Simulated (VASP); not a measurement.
# PdRh (F-43m) in VASP: a series of runs

Runs on PdRh. Level: PBE. Tasks: single point, relaxation of cell and atoms.

Everything below comes from runs of VASP 6.6.1. Logs are shortened: lines on timing, memory, paths and dates and some standing lists are left out, and cuts for length are marked.

## Step 1: The cell of the first run

The structure is cubic, space group F-43m (No. 216). Conventional cell: a = 5.074 Å, b = 5.074 Å, c = 5.074 Å, α = 90.00°, β = 90.00°, γ = 90.00°. Within 2.9 Å of Pd (site symmetry -43m) lie 4 Rh at 2.20 Å. Within 2.9 Å of Rh (site symmetry -43m) lie 4 Pd at 2.20 Å.

The cell was generated, and may not be a known phase.

## Step 2: Single point, PBE

INCAR

```
PREC = Accurate
ENCUT = 500
EDIFF = 1E-6
ISMEAR = 0
SIGMA = 0.1
LREAL = False
LASPH = True
NELM = 120
ALGO = Normal
ISIF = 2
LWAVE = False
LCHARG = False
GGA = PE
NBANDS = 20
GGA_COMPAT = False
```

KPOINTS

```
Automatic mesh
0
Gamma
  6 6 6
```

POSCAR

```
PdRh
1.0
    0.0000000000      2.5369779000      2.5369779000
    2.5369779000      0.0000000000      2.5369779000
    2.5369779000      2.5369779000      0.0000000000
Pd Rh
1 1
Direct
    0.7500000000      0.7500000000      0.7500000000
    0.0000000000      0.0000000000      0.0000000000
```

Potentials or basis: VASP PAW PBE potentials, release 64 (Pd, Rh_pv).

The run is started by

```bash
$ cat potpaw_PBE.64/Pd/POTCAR potpaw_PBE.64/Rh_pv/POTCAR > POTCAR
$ mpirun -np 1 vasp_std > vasp.out
```

OUTCAR:

```text
PREC = Accurate
   ENCUT = 500
   EDIFF = 1E-6
   ISMEAR = 0
   LREAL = False
   LASPH = True
   NELM = 120
   ISIF = 2
   GGA = PE

 ion  position               nearest neighbor table
   1  0.750  0.750  0.750-   2 2.20   2 2.20   2 2.20   2 2.20
   2  0.000  0.000  0.000-   1 2.20   1 2.20   1 2.20   1 2.20

  LATTYP: Found a face centered cubic cell.
 ALAT       =     5.0739558000

  Lattice vectors:

 A1 = (   0.0000000000,   2.5369779000,   2.5369779000)
 A2 = (   2.5369779000,   0.0000000000,   2.5369779000)
 A3 = (   2.5369779000,   2.5369779000,   0.0000000000)

Analysis of symmetry for initial positions (statically):
=====================================================================
 Subroutine PRICEL returns:
 Original cell was already a primitive cell.

 Routine SETGRP: Setting up the symmetry group for a
 face centered cubic supercell.

 Subroutine GETGRP returns: Found 24 space group operations
 (whereof 24 operations were pure point group operations)
 out of a pool of 48 trial point group operations.

The static configuration has the point symmetry T_d .

Analysis of symmetry for dynamics (positions and initial velocities):
=====================================================================
 Subroutine PRICEL returns:
 Original cell was already a primitive cell.

 Routine SETGRP: Setting up the symmetry group for a
 face centered cubic supercell.

 Subroutine GETGRP returns: Found 24 space group operations
 (whereof 24 operations were pure point group operations)
 out of a pool of 48 trial point group operations.

The dynamic configuration has the point symmetry T_d .

 Subroutine INISYM returns: Found 24 space group operations
 (whereof 24 operations are pure point group operations),
 and found     1 'primitive' translations

----------------------------------------------------------------------------------------

                                     Primitive cell

  volume of cell :      32.6573

  direct lattice vectors                    reciprocal lattice vectors
     0.000000000  2.536977900  2.536977900    -0.197084886  0.197084886  0.197084886
     2.536977900  0.000000000  2.536977900     0.197084886 -0.197084886  0.197084886
     2.536977900  2.536977900  0.000000000     0.197084886  0.197084886 -0.197084886

  length of vectors
     3.587828554  3.587828554  3.587828554     0.341361036  0.341361036  0.341361036

  position of ions in fractional coordinates (direct lattice)
     0.750000000  0.750000000  0.750000000
     0.000000000  0.000000000  0.000000000

  ion indices of the primitive-cell ions
   primitive index   ion index
                 1           1
                 2           2

----------------------------------------------------------------------------------------

 KPOINTS: Automatic mesh

Automatic generation of k-mesh.
 Grid dimensions read from file:
 generate k-points for:    6    6    6

 Generating k-lattice:

  Cartesian coordinates                     Fractional coordinates (reciprocal lattice)
    -0.032847481  0.032847481  0.032847481     0.166666667  0.000000000  0.000000000
     0.032847481 -0.032847481  0.032847481     0.000000000  0.166666667  0.000000000
     0.032847481  0.032847481 -0.032847481     0.000000000  0.000000000  0.166666667

  Length of vectors
     0.056893506  0.056893506  0.056893506

  Shift w.r.t. Gamma in fractional coordinates (k-lattice)
     0.000000000  0.000000000  0.000000000

 Subroutine IBZKPT returns following result:
 ===========================================

 Found     16 irreducible k-points:

 Following reciprocal coordinates:
            Coordinates               Weight
  0.000000  0.000000  0.000000      1.000000
  0.166667  0.000000  0.000000      8.000000
  0.333333  0.000000  0.000000      8.000000
  0.500000  0.000000  0.000000      4.000000
  0.166667  0.166667  0.000000      6.000000
  0.333333  0.166667  0.000000     24.000000
[... 8 lines left out ...]
 -0.333333  0.333333  0.166667     24.000000
 -0.333333  0.500000  0.166667     12.000000
   k-points           NKPTS =     16   k-points in BZ     NKDIM =     16   number of bands    NBANDS=     20
   number of dos      NEDOS =    301   number of ions     NIONS =      2
   total plane-waves  NPLWV =  21952
   dimension x,y,z NGX =    28 NGY =   28 NGZ =   28
   dimension x,y,z NGXF=    56 NGYF=   56 NGZF=   56
   ions per type =               1   1
   NGX,Y,Z   is equivalent  to a cutoff of  12.97, 12.97, 12.97 a.u.
   NGXF,Y,Z  is equivalent  to a cutoff of  25.95, 25.95, 25.95 a.u.
 SYSTEM =  unknown system
   PREC   = accura    normal or accurate (medium, high low for compatibility)
   ISTART =      0    job   : 0-new  1-cont  2-samecut
   ICHARG =      2    charge: 1-file 2-atom 10-const
   ISPIN  =      1    spin polarized calculation?
   LNONCOLLINEAR =      F non collinear calculations
   LSORBIT =      F    spin-orbit coupling
   LASPH  =      T    aspherical Exc in radial PAW
   ENCUT  =  500.0 eV  36.75 Ry    6.06 a.u.   6.54  6.54  6.54*2*pi/ulx,y,z
   NELM   =    120;   NELMIN=  2; NELMDL= -5     # of ELM steps
   EDIFF  = 0.1E-05   stopping-criterion for ELM
   LREAL  =      F    real-space projection
   EDIFFG = 0.1E-04   stopping-criterion for IOM
   NSW    =      0    number of steps for IOM
   IBRION =     -1    ionic relax: 0-MD 1-quasi-New 2-CG
   NFREE  =      0    steps in history (QN), initial steepest desc. (CG)
   ISIF   =      2    stress and relaxation
   ISYM   =      2    0-nonsym 1-usesym 2-fastsym
   POTIM  = 0.5000    time-step for ionic-motion
   TEBEG  =    0.0;   TEEND  =   0.0 temperature during run
   PSTRESS=    0.0 pullay stress
   NELECT =      25.0000    total number of electrons
   NUPDOWN=      -1.0000    fix difference up-down
   EMIN   =  10.00;   EMAX   =-10.00  energy-range for DOS
   EFERMI =   0.00;   METHOD = LEGACY
   ISMEAR =     0;   SIGMA  =   0.10  broadening in eV -4-tet -1-fermi 0-gaus
   EFERMI_NEDOS =   21; number of points for ismear=-14 and -15
   IALGO  =     38    algorithm
   IMIX   =      4    mixing-type and parameters
     AMIX     =   0.40;   BMIX     =  1.00
     AMIX_MAG =   1.60;   BMIX_MAG =  1.00
  volume/ion in A,a.u.               =      16.33       110.19
  Fermi-wavevector in a.u.,A,eV,Ry     =   1.497597  2.830047 30.515082  2.242795
  Thomas-Fermi vector in A             =   2.609464
   LORBIT       =      0    0 simple, 1 ext, 2 COOP (PROOUT), +10 PAW based schemes
   GGA     = PE    functional components
   LHFCALC =     F    Hartree Fock is set to
   AEXX    =    0.0000 exact exchange contribution
   IVDW    =     0    specifies the selected vdW correction
   LEPSILON=     F    determine dielectric tensor
   LRPA    =     F    only Hartree local field effects (RPA)
 non-spin polarized calculation
 Gauss-broadening in eV      SIGMA  =   0.10
  energy-cutoff  :      500.00
  volume of cell :       32.66
 maximum number of plane-waves:       869
 NGX is ok and might be reduce to    28
   NGX = 13   NGY = 13   NGZ = 13

 number of electron      25.0000005 magnetization

 Free energy of the ion-electron system (eV)
  ---------------------------------------------------
  ext. energy  EPLUGINS =         0.00000000
  ---------------------------------------------------
  free energy    TOTEN  =        -7.90316146 eV

  energy without entropy =       -7.88512384  energy(sigma->0) =       -7.89414265

 E-fermi :   9.7074     XC(G=0): -12.3974

 val. band max:        9.6807977874   @ k =   0.3333   0.0000   0.0000
 cond. band min:       9.7539517265   @ k =  -0.3333   0.3333   0.0000
 fundamental gap:      0.0731539391
 Fermi energy:         9.7074033520

 k-point     1 :       0.0000    0.0000    0.0000
  band No.  band energies     occupation
      1     -37.3807      2.00000
      2     -37.3807      2.00000
      3     -37.3807      2.00000
      4       2.5088      2.00000
      5       3.4568      2.00000
      6       3.4568      2.00000
[... 12 lines left out ...]
     19      24.3062      0.00000
     20      25.3130      0.00000

 k-point     2 :       0.1667    0.0000    0.0000
  band No.  band energies     occupation
      1     -37.3833      2.00000
      2     -37.3788      2.00000
      3     -37.3788      2.00000
      4       3.0450      2.00000
      5       3.2822      2.00000
      6       3.2822      2.00000
[... 12 lines left out ...]
     19      24.8830      0.00000
     20      24.8830      0.00000

 k-point     3 :       0.3333    0.0000    0.0000
  band No.  band energies     occupation
      1     -37.3884      2.00000
      2     -37.3749      2.00000
      3     -37.3749      2.00000
      4       3.3529      2.00000
      5       3.3529      2.00000
      6       3.5982      2.00000
[... 12 lines left out ...]
     19      24.7744      0.00000
     20      24.7744      0.00000

 k-point     4 :       0.5000    0.0000    0.0000
  band No.  band energies     occupation
      1     -37.3909      2.00000
      2     -37.3730      2.00000
      3     -37.3730      2.00000
      4       3.6487      2.00000
      5       3.7798      2.00000
      6       3.7798      2.00000
[... 12 lines left out ...]
     19      24.7797      0.00000
     20      24.7797      0.00000

 k-point     5 :       0.1667    0.1667    0.0000
  band No.  band energies     occupation
      1     -37.3869      2.00000
      2     -37.3768      2.00000
      3     -37.3768      2.00000
      4       2.8906      2.00000
      5       3.2839      2.00000
      6       3.7923      2.00000
[... 12 lines left out ...]
     19      23.2233      0.00000
     20      25.6443      0.00000
[... 169 lines left out ...]
      6       3.7916      2.00000
[... 12 lines left out ...]
     19      21.6474      0.00000
     20      30.3074      0.00000

 k-point    14 :       0.5000    0.3333    0.1667
  band No.  band energies     occupation
      1     -37.3946      2.00000
      2     -37.3725      2.00000
      3     -37.3692      2.00000
      4       2.7470      2.00000
      5       3.0595      2.00000
      6       4.1699      2.00000
[... 12 lines left out ...]
     19      24.5229      0.00000
     20      26.5705      0.00000

 k-point    15 :      -0.3333    0.3333    0.1667
  band No.  band energies     occupation
      1     -37.3945      2.00000
      2     -37.3736      2.00000
      3     -37.3673      2.00000
      4       2.6887      2.00000
      5       2.9006      2.00000
      6       4.1156      2.00000
[... 12 lines left out ...]
     19      26.1962      0.00000
     20      27.7087      0.00000

 k-point    16 :      -0.3333    0.5000    0.1667
  band No.  band energies     occupation
      1     -37.3990      2.00000
      2     -37.3710      2.00000
      3     -37.3649      2.00000
      4       2.7100      2.00000
      5       2.7320      2.00000
      6       4.2832      2.00000
[... 12 lines left out ...]
     19      23.7183      0.00000
     20      28.8379      0.00000

------------------------ aborting loop because EDIFF is reached ----------------------------------------

  FORCE on cell =-STRESS in cart. coord.  units (eV):
  Direction    XX          YY          ZZ          XY          YZ          ZX
  --------------------------------------------------------------------------------------
  -------------------------------------------------------------------------------------
  Total       14.1787777     14.1787777     14.1787777      0.0000000      0.0000000      0.0000000
  in kB      695.6156243    695.6156243    695.6156243      0.0000000      0.0000000      0.0000000
  external PRESSURE =     695.6156243 kB  Pullay stress =       0.0000000 kB

 VOLUME and BASIS-vectors are now :
 -----------------------------------------------------------------------------
  energy-cutoff  :      500.00
  volume of cell :       32.66
      direct lattice vectors                 reciprocal lattice vectors
     0.000000000  2.536977900  2.536977900    -0.197084886  0.197084886  0.197084886
     2.536977900  0.000000000  2.536977900     0.197084886 -0.197084886  0.197084886
     2.536977900  2.536977900  0.000000000     0.197084886  0.197084886 -0.197084886

 POSITION                                       TOTAL-FORCE (eV/Angst)
 -----------------------------------------------------------------------------------
      3.80547      3.80547      3.80547        -0.000000     -0.000000     -0.000000
      0.00000      0.00000      0.00000         0.000000      0.000000      0.000000
 -----------------------------------------------------------------------------------
    total drift:                               -0.000001     -0.000001     -0.000001

  FREE ENERGIE OF THE ION-ELECTRON SYSTEM (eV)
  ---------------------------------------------------
  free  energy   TOTEN  =        -7.9031614599 eV

  energy  without entropy=       -7.8851238354  energy(sigma->0) =       -7.89414265
```

Wall time 25 s (1 thread of AMD EPYC 7R13, shared host); peak memory 0.13 GiB.

What came out:

```
Free energy            : -7.9032 eV
Pressure               : 69.6 GPa
Band gap on the k mesh : zero (an odd number of electrons rules out a gap without spin polarisation)
```

Levels at points of the mesh, in eV from the Fermi level:
```tsv
k point	band 10	band 11	band 12	band 13	band 14	band 15	band 16	band 17
(0.00, 0.00, 0.00)	-2.23	-2.23	-2.23	0.17	0.17	13.28	13.68	13.68
(0.50, 0.00, 0.00)	-1.57	-1.57	-1.44	-0.25	-0.25	2.06	10.74	11.04
(0.50, 0.50, 0.00)	-2.92	-2.56	0.06	0.06	2.07	2.78	5.07	5.07
```

Caveat: the cell stands under pressure.

## Step 3: Single point, PBE

This run uses another cell than the first one, of 22.39 Å³/atom.

INCAR

```
SYSTEM = PdRh
ALGO = Normal
EDIFF = 1E-6
ENCUT = 500
GGA = PE
GGA_COMPAT = .False.
ISIF = 2
ISMEAR = 0
LASPH = .True.
LCHARG = .False.
LREAL = .False.
LWAVE = .False.
NBANDS = 20
NELM = 120
PREC = Accurate
SIGMA = 0.1
```

KPOINTS

```
k-points
0
Gamma
  6 6 6
  0 0 0
```

POSCAR

```
PdRh
1.0
    0.0000000000      2.8186039038      2.8186039038
    2.8186039038      0.0000000000      2.8186039038
    2.8186039038      2.8186039038      0.0000000000
Pd Rh
1 1
Direct
    0.7500000000      0.7500000000      0.7500000000
    0.0000000000      0.0000000000      0.0000000000
```

Potentials or basis: VASP PAW PBE potentials, release 64 (Pd, Rh_pv).

The run is started by

```bash
$ cat potpaw_PBE.64/Pd/POTCAR potpaw_PBE.64/Rh_pv/POTCAR > POTCAR
$ mpirun -np 1 vasp_std > vasp.out
```

Wall time 30 s (1 thread of AMD EPYC 7R13, shared host); peak memory 0.14 GiB.

The run converged. Its results:

| Quantity | Value |
| --- | --- |
| Free energy | -9.8293 eV |
| Pressure | 0.2 GPa |
| Band gap on the k mesh | zero (an odd number of electrons rules out a gap without spin polarisation) |

Levels at points of the mesh, in eV from the Fermi level:
| k point | band 11 | band 12 | band 13 | band 14 | band 15 | band 16 |
| --- | --- | --- | --- | --- | --- | --- |
| (0.00, 0.00, 0.00) | -1.40 | -1.40 | 0.02 | 0.02 | 12.22 | 12.22 |
| (0.50, 0.00, 0.00) | -1.02 | -0.41 | -0.18 | -0.18 | 1.51 | 8.88 |
| (0.50, 0.50, 0.00) | -1.46 | 0.02 | 0.02 | 1.85 | 2.24 | 4.75 |

## Step 4: Relaxation of cell and atoms, PBE

INCAR

```
  PREC = Accurate
  ENCUT = 500
  EDIFF = 1E-7
  ISMEAR = 0
  SIGMA = 0.1
  LREAL = False
  LASPH = True
  NELM = 120
  ALGO = Normal
  ISIF = 3
  LWAVE = False
  LCHARG = False
  GGA = PE
  IBRION = 2
  NSW = 90
  EDIFFG = -0.04
  GGA_COMPAT = False
  NELMIN = 4
```

KPOINTS

```
regular mesh
0
Gamma
  6 6 6
```

POSCAR

```
PdRh
1.0
    0.0000000000      2.5369779000      2.5369779000
    2.5369779000      0.0000000000      2.5369779000
    2.5369779000      2.5369779000      0.0000000000
Pd Rh
1 1
Direct
    0.7500000000      0.7500000000      0.7500000000
    0.0000000000      0.0000000000      0.0000000000
```

The run is started by

```bash
$ cat potpaw_PBE.64/Pd/POTCAR potpaw_PBE.64/Rh_pv/POTCAR > POTCAR
$ mpirun -np 1 vasp_std > vasp.out
```

It took 1.7 min on 1 thread of AMD EPYC 7R13, shared host; peak memory 0.13 GiB.

Results (log left out):

```
Free energy                           : -9.8143 eV
Relaxed volume                        : 22.28 Å³/atom
Relaxed cell                          : a = 3.980 Å, b = 3.980 Å, c = 3.980 Å, α = 60.00°, β = 60.00°, γ = 60.00°
Space group after relaxing (to 0.1 Å) : F-43m (No. 216)
Energy gained by relaxing             : 955.6 meV/atom
Ionic steps                           : 5
Pressure after relaxing               : 0.1 GPa
Band gap on the k mesh                : zero (an odd number of electrons rules out a gap without spin polarisation)
```

The path:
```
step  energy change (eV)  largest force (eV/Å)  pressure (GPa)  volume (Å³)
   1              0.0000                0.0000           69.57        32.66
   2              0.4345                0.0000          -11.31        78.94
   3             -1.8721                0.0000           -4.76        47.10
   4             -1.9038                0.0000           -2.19        45.66
   5             -1.9111                0.0000            0.13        44.57
```

Final structure:
```
Pd Rh
1.0
     0.00000    2.81405    2.81405
     2.81405    0.00000    2.81405
     2.81405    2.81405    0.00000
Pd Rh
1 1
Direct
  0.75000 0.75000 0.75000
  0.00000 0.00000 0.00000
```

Levels at points of the mesh, in eV from the Fermi level:
| k point | band 9 | band 10 | band 11 | band 12 | band 13 | band 14 | band 15 | band 16 |
| --- | --- | --- | --- | --- | --- | --- | --- | --- |
| (0.00, 0.00, 0.00) | -3.82 | -1.41 | -1.41 | -1.41 | 0.02 | 0.02 | 12.25 | 12.25 |
| (0.50, 0.00, 0.00) | -3.30 | -1.02 | -1.02 | -0.42 | -0.18 | -0.18 | 1.51 | 8.91 |
| (0.50, 0.50, 0.00) | -2.15 | -2.08 | -1.47 | 0.02 | 0.02 | 1.85 | 2.25 | 4.75 |

Caveat: the volume moved by over 15 % at a fixed basis, so the end points are rough.

## Step 5: Single point, PBE, collinear spin, ferromagnetic start

This run uses another cell than the first one, of 22.39 Å³/atom.

INCAR

```
PREC = Accurate
ENCUT = 500
EDIFF = 1E-6
ISMEAR = 0
SIGMA = 0.1
LREAL = False
LASPH = True
NELM = 200
ALGO = Normal
ISIF = 2
LWAVE = False
LCHARG = False
ISPIN = 2
MAGMOM = 1 1
LORBIT = 11
LMAXMIX = 4
GGA = PE
NBANDS = 24
GGA_COMPAT = False
```

KPOINTS is that of step 4.

POSCAR

```
PdRh
1.0
    0.0000000000      2.8186039038      2.8186039038
    2.8186039038      0.0000000000      2.8186039038
    2.8186039038      2.8186039038      0.0000000000
Pd Rh
1 1
Direct
    0.2500000000      0.2500000000      0.2500000000
    0.0000000000      0.0000000000      0.0000000000
```

The run is started by

```bash
$ cat potpaw_PBE.64/Pd/POTCAR potpaw_PBE.64/Rh_pv/POTCAR > POTCAR
$ mpirun -np 1 vasp_std > vasp.out
```

It took 62 s on 1 thread of AMD EPYC 7R13, shared host; peak memory 0.17 GiB.

The run converged. Its results:

| Item | Value |
| --- | --- |
| Free energy | -9.8611 eV |
| Pressure | 2.5 GPa |
| Net moment | 1.77 μB per cell |
| Site moments | Pd +0.56; Rh +1.14 μB |
| Valence electrons inside the program's atomic spheres | Pd 9.46; Rh 13.71 |

Levels at points of the mesh, in eV from the Fermi level:
Spin up:
```
           k point  band 10  band 11  band 12  band 13  band 14  band 15  band 16  band 17
(0.00, 0.00, 0.00)    -1.69    -1.69    -1.69    -0.24    -0.24    12.12    12.14    12.14
(0.50, 0.00, 0.00)    -1.27    -1.27    -0.49    -0.49    -0.45     1.28     8.80     8.80
(0.50, 0.50, 0.00)    -2.25    -1.82    -0.30    -0.30     1.72     2.05     4.70     4.70
```
Spin down:
| k point | band 10 | band 11 | band 12 | band 13 | band 14 | band 15 |
| --- | --- | --- | --- | --- | --- | --- |
| (0.00, 0.00, 0.00) | -0.99 | -0.99 | -0.99 | 0.43 | 0.43 | 12.33 |
| (0.50, 0.00, 0.00) | -0.64 | -0.64 | -0.34 | 0.26 | 0.26 | 1.85 |
| (0.50, 0.50, 0.00) | -1.80 | -1.07 | 0.47 | 0.47 | 2.09 | 2.51 |

## Step 6: Summary

| task | spin | cell | gap on the mesh (eV) | pressure (GPa) |
| --- | --- | --- | --- | --- |
| single point | off | a = 3.588 Å, angles 60.0°, 2 atoms | none | 69.6 |
| single point | off | a = 3.986 Å, angles 60.0°, 2 atoms | none | 0.2 |
| relaxation of cell and atoms | off | relaxed from a = 3.588 Å, angles 60.0°, 2 atoms | none | 0.1 |
| single point | collinear, ferromagnetic start | a = 3.986 Å, angles 60.0°, 2 atoms | none | 2.5 |

Alike in all rows: level PBE; potentials or basis VASP PAW PBE potentials, release 64 (Pd, Rh_pv); k mesh 6 × 6 × 6; cutoff (eV) 500; smearing gaussian 0.1 eV.

Caveats: the cell stands under pressure (at least some runs); the volume moved by over 15 % at a fixed basis, so the end points are rough (at least some runs).

Absolute energies hang on the potentials; compare differences alone.

The gap in the log of VASP goes by the Fermi energy; the results here count the filled bands.